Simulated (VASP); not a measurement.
# Ta2O5 (I4mm) in VASP: further runs

Ta2O5 is run at these levels: PBEsol; tasks: single point.

Everything below comes from runs of VASP 6.6.1. Logs are shortened: lines on timing, memory, paths and dates and some standing lists are left out, and cuts for length are marked.

## Step 1: The cell of the first run

The structure is tetragonal, space group I4mm (No. 107). Conventional cell: a = 5.241 Å, b = 5.241 Å, c = 9.583 Å, α = 90.00°, β = 90.00°, γ = 90.00°. Ta (site symmetry 4mm) has 5 O at 1.66 to 1.99 Å within 2.2 Å. Ta (site symmetry 4mm) has 5 O at 1.88 to 1.92 Å within 2.5 Å. O (site symmetry 4mm) has 2 Ta at 1.66 to 1.88 Å within 2.2 Å. Within 2.5 Å of O (site symmetry m) lie 2 Ta at 1.92 to 1.99 Å.

## Step 2: Single point, PBEsol (atom 1 (Ta) moved +0.225 Å towards its neighbour atom 2 (Ta) at 3.769 Å)

INCAR reads:

```
PREC = Accurate
ENCUT = 520
EDIFF = 1E-6
ISMEAR = 0
SIGMA = 0.05
LREAL = F
LASPH = T
NELM = 80
ALGO = Normal
ISIF = 2
LWAVE = F
LCHARG = F
GGA = PS
NBANDS = 35
```

KPOINTS reads:

```
Automatic mesh
0
Gamma
  8 8 8
```

POSCAR reads:

```
Ta2O5
1.0
   -2.6203667672      2.6203667672      4.7914434112
    2.6203667672     -2.6203667672      4.7914434112
    2.6203667672      2.6203667672     -4.7914434112
Ta O
2 5
Direct
    0.1731588198      0.1731588198      0.0000000000
    0.8033618254      0.8033618254      0.0000000000
    0.0000000000      0.0000000000      0.0000000000
    0.5000000000      0.0000000000      0.0000000000
    0.0000000000      0.5000000000      0.0000000000
    0.0000000000      0.0000000000      0.5000000000
    0.5000000000      0.5000000000      0.5000000000
```

Potentials or basis: VASP PAW PBE potentials, release 64 (Ta_pv, O).

Started as:

```sh
> cat potpaw_PBE.64/Ta_pv/POTCAR potpaw_PBE.64/O/POTCAR > POTCAR
> mpirun -np 1 vasp_std > vasp.out
```

OUTCAR:

```text
PREC = Accurate
   ENCUT = 520
   EDIFF = 1E-6
   ISMEAR = 0
   LREAL = F
   LASPH = T
   NELM = 80
   ISIF = 2
   GGA = PS

 ion  position               nearest neighbor table
   1  0.173  0.173  0.000-   3 1.66   4 1.99   5 1.99   7 1.99   6 1.99   2 3.54
   2  0.803  0.803  0.000-   3 1.88   4 1.92   5 1.92   6 1.92   7 1.92   1 3.54
   3  0.000  0.000  0.000-   1 1.66   2 1.88
   4  0.500  0.000  0.000-   2 1.92   1 1.99
   5  0.000  0.500  0.000-   2 1.92   1 1.99
   6  0.000  0.000  0.500-   2 1.92   1 1.99
   7  0.500  0.500  0.500-   2 1.92   1 1.99

  LATTYP: Found a body centered tetragonal cell.
 ALAT       =     5.2407335344
 C/A-ratio  =     1.8285392225

  Lattice vectors:

 A1 = (  -2.6203667672,   2.6203667672,   4.7914434112)
 A2 = (   2.6203667672,  -2.6203667672,   4.7914434112)
 A3 = (   2.6203667672,   2.6203667672,  -4.7914434112)

Analysis of symmetry for initial positions (statically):
=====================================================================
 Subroutine PRICEL returns:
 Original cell was already a primitive cell.

 Routine SETGRP: Setting up the symmetry group for a
 body centered tetragonal supercell.

 Subroutine GETGRP returns: Found  8 space group operations
 (whereof  8 operations were pure point group operations)
 out of a pool of 16 trial point group operations.

The static configuration has the point symmetry C_4v.

Analysis of symmetry for dynamics (positions and initial velocities):
=====================================================================
 Subroutine PRICEL returns:
 Original cell was already a primitive cell.

 Routine SETGRP: Setting up the symmetry group for a
 body centered tetragonal supercell.

 Subroutine GETGRP returns: Found  8 space group operations
 (whereof  8 operations were pure point group operations)
 out of a pool of 16 trial point group operations.

The dynamic configuration has the point symmetry C_4v.

 Subroutine INISYM returns: Found  8 space group operations
 (whereof  8 operations are pure point group operations),
 and found     1 'primitive' translations

----------------------------------------------------------------------------------------

                                     Primitive cell

  volume of cell :     131.5984

  direct lattice vectors                    reciprocal lattice vectors
[... 99 lines left out ...]
   EDIFFG = 0.1E-04   stopping-criterion for IOM
   NSW    =      0    number of steps for IOM
   IBRION =     -1    ionic relax: 0-MD 1-quasi-New 2-CG
   NFREE  =      0    steps in history (QN), initial steepest desc. (CG)
   ISIF   =      2    stress and relaxation
   ISYM   =      2    0-nonsym 1-usesym 2-fastsym
   POTIM  = 0.5000    time-step for ionic-motion
   TEBEG  =    0.0;   TEEND  =   0.0 temperature during run
   PSTRESS=    0.0 pullay stress
   NELECT =      52.0000    total number of electrons
   NUPDOWN=      -1.0000    fix difference up-down
   EMIN   =  10.00;   EMAX   =-10.00  energy-range for DOS
   EFERMI =   0.00;   METHOD = LEGACY
   ISMEAR =     0;   SIGMA  =   0.05  broadening in eV -4-tet -1-fermi 0-gaus
   EFERMI_NEDOS =   21; number of points for ismear=-14 and -15
   IALGO  =     38    algorithm
   IMIX   =      4    mixing-type and parameters
     AMIX     =   0.40;   BMIX     =  1.00
     AMIX_MAG =   1.60;   BMIX_MAG =  1.00
  volume/ion in A,a.u.               =      18.80       126.87
  Fermi-wavevector in a.u.,A,eV,Ry     =   1.201321  2.270168 19.635552  1.443172
  Thomas-Fermi vector in A             =   2.337133
   LORBIT       =      0    0 simple, 1 ext, 2 COOP (PROOUT), +10 PAW based schemes
   GGA     = PS    functional components
   LHFCALC =     F    Hartree Fock is set to
   AEXX    =    0.0000 exact exchange contribution
   IVDW    =     0    specifies the selected vdW correction
   LEPSILON=     F    determine dielectric tensor
   LRPA    =     F    only Hartree local field effects (RPA)
 non-spin polarized calculation
 Gauss-broadening in eV      SIGMA  =   0.05
  energy-cutoff  :      520.00
  volume of cell :      131.60
 maximum number of plane-waves:      3572
 NGX is ok and might be reduce to    48
   NGX = 23   NGY = 23   NGZ = 23

 number of electron      52.0000005 magnetization

 Free energy of the ion-electron system (eV)
  ---------------------------------------------------
  ext. energy  EPLUGINS =         0.00000000
  ---------------------------------------------------
  free energy    TOTEN  =       -68.67222040 eV

  energy without entropy =      -68.67222040  energy(sigma->0) =      -68.67222040

 E-fermi :   0.4025     XC(G=0):  -8.1964

 val. band max:        0.1801891693   @ k =   0.0000   0.0000   0.0000
 cond. band min:       1.3713295223   @ k =   0.0000   0.0000   0.0000
 fundamental gap:      1.1911403530
 Fermi energy:         0.4024689954

 k-point     1 :       0.0000    0.0000    0.0000
  band No.  band energies     occupation
      1     -35.9943      2.00000
      2     -35.3047      2.00000
      3     -35.0324      2.00000
      4     -35.0324      2.00000
      5     -34.9471      2.00000
      6     -34.9471      2.00000
[... 901 lines left out ...]
     34       5.8413      0.00000
     35       6.1270      0.00000

 [... further k-points ...]

------------------------ aborting loop because EDIFF is reached ----------------------------------------

  FORCE on cell =-STRESS in cart. coord.  units (eV):
  Direction    XX          YY          ZZ          XY          YZ          ZX
  --------------------------------------------------------------------------------------
  -------------------------------------------------------------------------------------
  Total       -4.3671667     -4.3671667     18.2274160      0.0000000     -0.0000000      0.0000000
  in kB      -53.1691646    -53.1691646    221.9142378      0.0000000     -0.0000000      0.0000000
  external PRESSURE =      38.5253029 kB  Pullay stress =       0.0000000 kB

 VOLUME and BASIS-vectors are now :
 -----------------------------------------------------------------------------
  energy-cutoff  :      520.00
  volume of cell :      131.60
      direct lattice vectors                 reciprocal lattice vectors
    -2.620366767  2.620366767  4.791443411     0.000000000  0.190812983  0.104352688
     2.620366767 -2.620366767  4.791443411     0.190812983  0.000000000  0.104352688
     2.620366767  2.620366767 -4.791443411     0.190812983  0.190812983  0.000000000

 POSITION                                       TOTAL-FORCE (eV/Angst)
 -----------------------------------------------------------------------------------
      0.00000      0.00000      1.65936         0.000000      0.000000     14.620886
      0.00000      0.00000      7.69853         0.000000     -0.000000     -3.247863
      0.00000      0.00000      0.00000         0.000000      0.000000     -8.478256
     -1.31018      1.31018      2.39572         0.406034     -0.406034     -0.723692
      1.31018     -1.31018      2.39572        -0.406034      0.406034     -0.723692
      1.31018      1.31018     -2.39572         0.406034      0.406034     -0.723692
      1.31018      1.31018      2.39572        -0.406034     -0.406034     -0.723692
 -----------------------------------------------------------------------------------
    total drift:                                0.000000      0.000000     -0.000272

  FREE ENERGIE OF THE ION-ELECTRON SYSTEM (eV)
  ---------------------------------------------------
  free  energy   TOTEN  =       -68.6722204006 eV

  energy  without entropy=      -68.6722204006  energy(sigma->0) =      -68.67222040
```

OSZICAR:

```text
N       E                     dE             d eps       ncg     rms          rms(c)
DAV:   1     0.445366708423E+03    0.44537E+03   -0.28002E+04  4202   0.140E+03
DAV:   2    -0.516327699255E+02   -0.49700E+03   -0.48339E+03  5337   0.383E+02
DAV:   3    -0.827739925162E+02   -0.31141E+02   -0.30992E+02  4698   0.986E+01
DAV:   4    -0.832410936776E+02   -0.46710E+00   -0.46580E+00  5326   0.130E+01
DAV:   5    -0.832485399783E+02   -0.74463E-02   -0.74404E-02  4994   0.162E+00    0.540E+01
DAV:   6    -0.692798514876E+02    0.13969E+02   -0.67205E+01  4899   0.506E+01    0.200E+01
DAV:   7    -0.688305937431E+02    0.44926E+00   -0.43190E+00  4794   0.125E+01    0.142E+01
DAV:   8    -0.686806132935E+02    0.14998E+00   -0.59073E-01  5432   0.619E+00    0.264E+00
DAV:   9    -0.686658346557E+02    0.14779E-01   -0.52034E-02  5057   0.172E+00    0.679E-01
DAV:  10    -0.686685697519E+02   -0.27351E-02   -0.13938E-02  4800   0.752E-01    0.253E-01
DAV:  11    -0.686713520325E+02   -0.27823E-02   -0.25139E-03  5236   0.301E-01    0.829E-02
DAV:  12    -0.686719121669E+02   -0.56013E-03   -0.27427E-04  5080   0.988E-02    0.394E-02
DAV:  13    -0.686722041751E+02   -0.29201E-03   -0.21089E-04  4706   0.801E-02    0.202E-02
DAV:  14    -0.686722162595E+02   -0.12084E-04   -0.17876E-05  5472   0.272E-02    0.892E-03
DAV:  15    -0.686722201378E+02   -0.38783E-05   -0.39558E-06  4146   0.132E-02    0.328E-03
DAV:  16    -0.686722204006E+02   -0.26282E-06   -0.30732E-07  3894   0.364E-03
   1 F= -.68672220E+02 E0= -.68672220E+02  d E =-.106402E-11
```

stdout:

```text
POSCAR found type information on POSCAR TaO
 POSCAR found :  2 types and       7 ions
 scaLAPACK will be used
 -----------------------------------------------------------------------------
|                                                                             |
|                                                                             |
|     You enforced a specific xc type in the INCAR file but a different       |
|     I HOPE YOU KNOW WHAT YOU ARE DOING!                                     |
|                                                                             |
 -----------------------------------------------------------------------------

 LDA part: xc-table for (Slater+PW92), standard interpolation
 POSCAR, INCAR and KPOINTS ok, starting setup
 FFT: planning ... GRIDC
 FFT: planning ... GRID_SOFT
 FFT: planning ... GRID
 WAVECAR not read
 entering main loop
```

It took 4.1 min on 1 thread of Intel Xeon 6975P-C (Granite Rapids), shared host; peak memory 0.44 GiB.

Results:

```
Free energy            : -68.6722 eV
Pressure               : 3.9 GPa
Largest force          : 14.621 eV/Å
Band gap on the k mesh : 1.19 eV
```

Forces in eV/Å, atoms in the order of the input:
```
Ta   0.000  0.000 14.621
Ta   0.000  0.000 -3.248
O    0.000  0.000 -8.478
O    0.406 -0.406 -0.724
O   -0.406  0.406 -0.724
O    0.406  0.406 -0.724
O   -0.406 -0.406 -0.724
```

Caveat: the cell differs from its parent crystal (atom 1 (Ta) moved +0.225 Å towards its neighbour atom 2 (Ta) at 3.769 Å); the cell stands under pressure; the PAW data sets were made with another functional, which shifts forces and pressure a little; spin-orbit coupling is left out, which moves the levels of the heavy elements.

## Step 3: Single point, PBEsol (atom 1 (Ta) moved -0.150 Å towards its neighbour atom 2 (Ta) at 3.769 Å)

INCAR reads:

```
  PREC = Accurate
  ENCUT = 520
  EDIFF = 1E-6
  ISMEAR = 0
  SIGMA = 0.05
  LREAL = False
  LASPH = True
  NELM = 100
  ALGO = Normal
  ISIF = 2
  LWAVE = False
  LCHARG = False
  GGA = PS
  NBANDS = 35
```

KPOINTS is that of step 2.

POSCAR: that of step 2 with these lines changed.

```diff
@@ -8,3 +8,3 @@
 Direct
-    0.1731588198      0.1731588198      0.0000000000
+    0.2122910778      0.2122910778      0.0000000000
     0.8033618254      0.8033618254      0.0000000000
```

Potentials or basis: VASP PAW PBE potentials, release 64 (Ta_pv, O).

Started as:

```sh
> cat potpaw_PBE.64/Ta_pv/POTCAR potpaw_PBE.64/O/POTCAR > POTCAR
> mpirun -np 1 vasp_std > vasp.out
```

It took 3.7 min on 1 thread of Intel Xeon 6975P-C (Granite Rapids), shared host; peak memory 0.44 GiB.

Results (log left out):

```
Free energy            : -69.7202 eV
Pressure               : 1.9 GPa
Largest force          : 4.274 eV/Å
Band gap on the k mesh : 1.80 eV
```

Forces on the atoms (eV/Å):
```
Ta   0.000  0.000 -4.274
Ta   0.000  0.000  1.803
O    0.000  0.000  1.211
O   -0.419  0.419  0.315
O    0.419 -0.419  0.315
O   -0.419 -0.419  0.315
O    0.419  0.419  0.315
```

Stress tensor (GPa, compression positive):
```
 6.16  0.00  0.00
 0.00  6.16  0.00
 0.00  0.00 -6.59
```

Levels at points of the mesh, in eV from the valence-band top:
| k point | band 22 | band 23 | band 24 | band 25 | band 26 | band 27 | band 28 | band 29 | band 30 | band 31 |
| --- | --- | --- | --- | --- | --- | --- | --- | --- | --- | --- |
| (0.00, 0.00, 0.00) | -1.85 | -1.58 | -1.16 | -1.16 | 0.00 | 1.80 | 2.09 | 2.09 | 2.29 | 4.87 |
| (0.50, 0.00, 0.00) | -2.83 | -2.34 | -1.91 | -0.86 | -0.83 | 3.01 | 3.83 | 3.91 | 4.24 | 4.46 |
| (0.50, 0.50, 0.00) | -2.44 | -2.28 | -2.23 | -2.05 | -1.86 | 2.15 | 3.49 | 3.72 | 4.82 | 5.27 |
| (0.50, 0.50, 0.50) | -2.29 | -1.62 | -1.19 | -1.19 | 0.00 | 1.88 | 3.61 | 3.61 | 4.19 | 5.07 |

Caveat: the cell differs from its parent crystal (atom 1 (Ta) moved -0.150 Å towards its neighbour atom 2 (Ta) at 3.769 Å); the PAW data sets were made with another functional, which shifts forces and pressure a little; spin-orbit coupling is left out, which moves the levels of the heavy elements. A k mesh can miss the band edges.
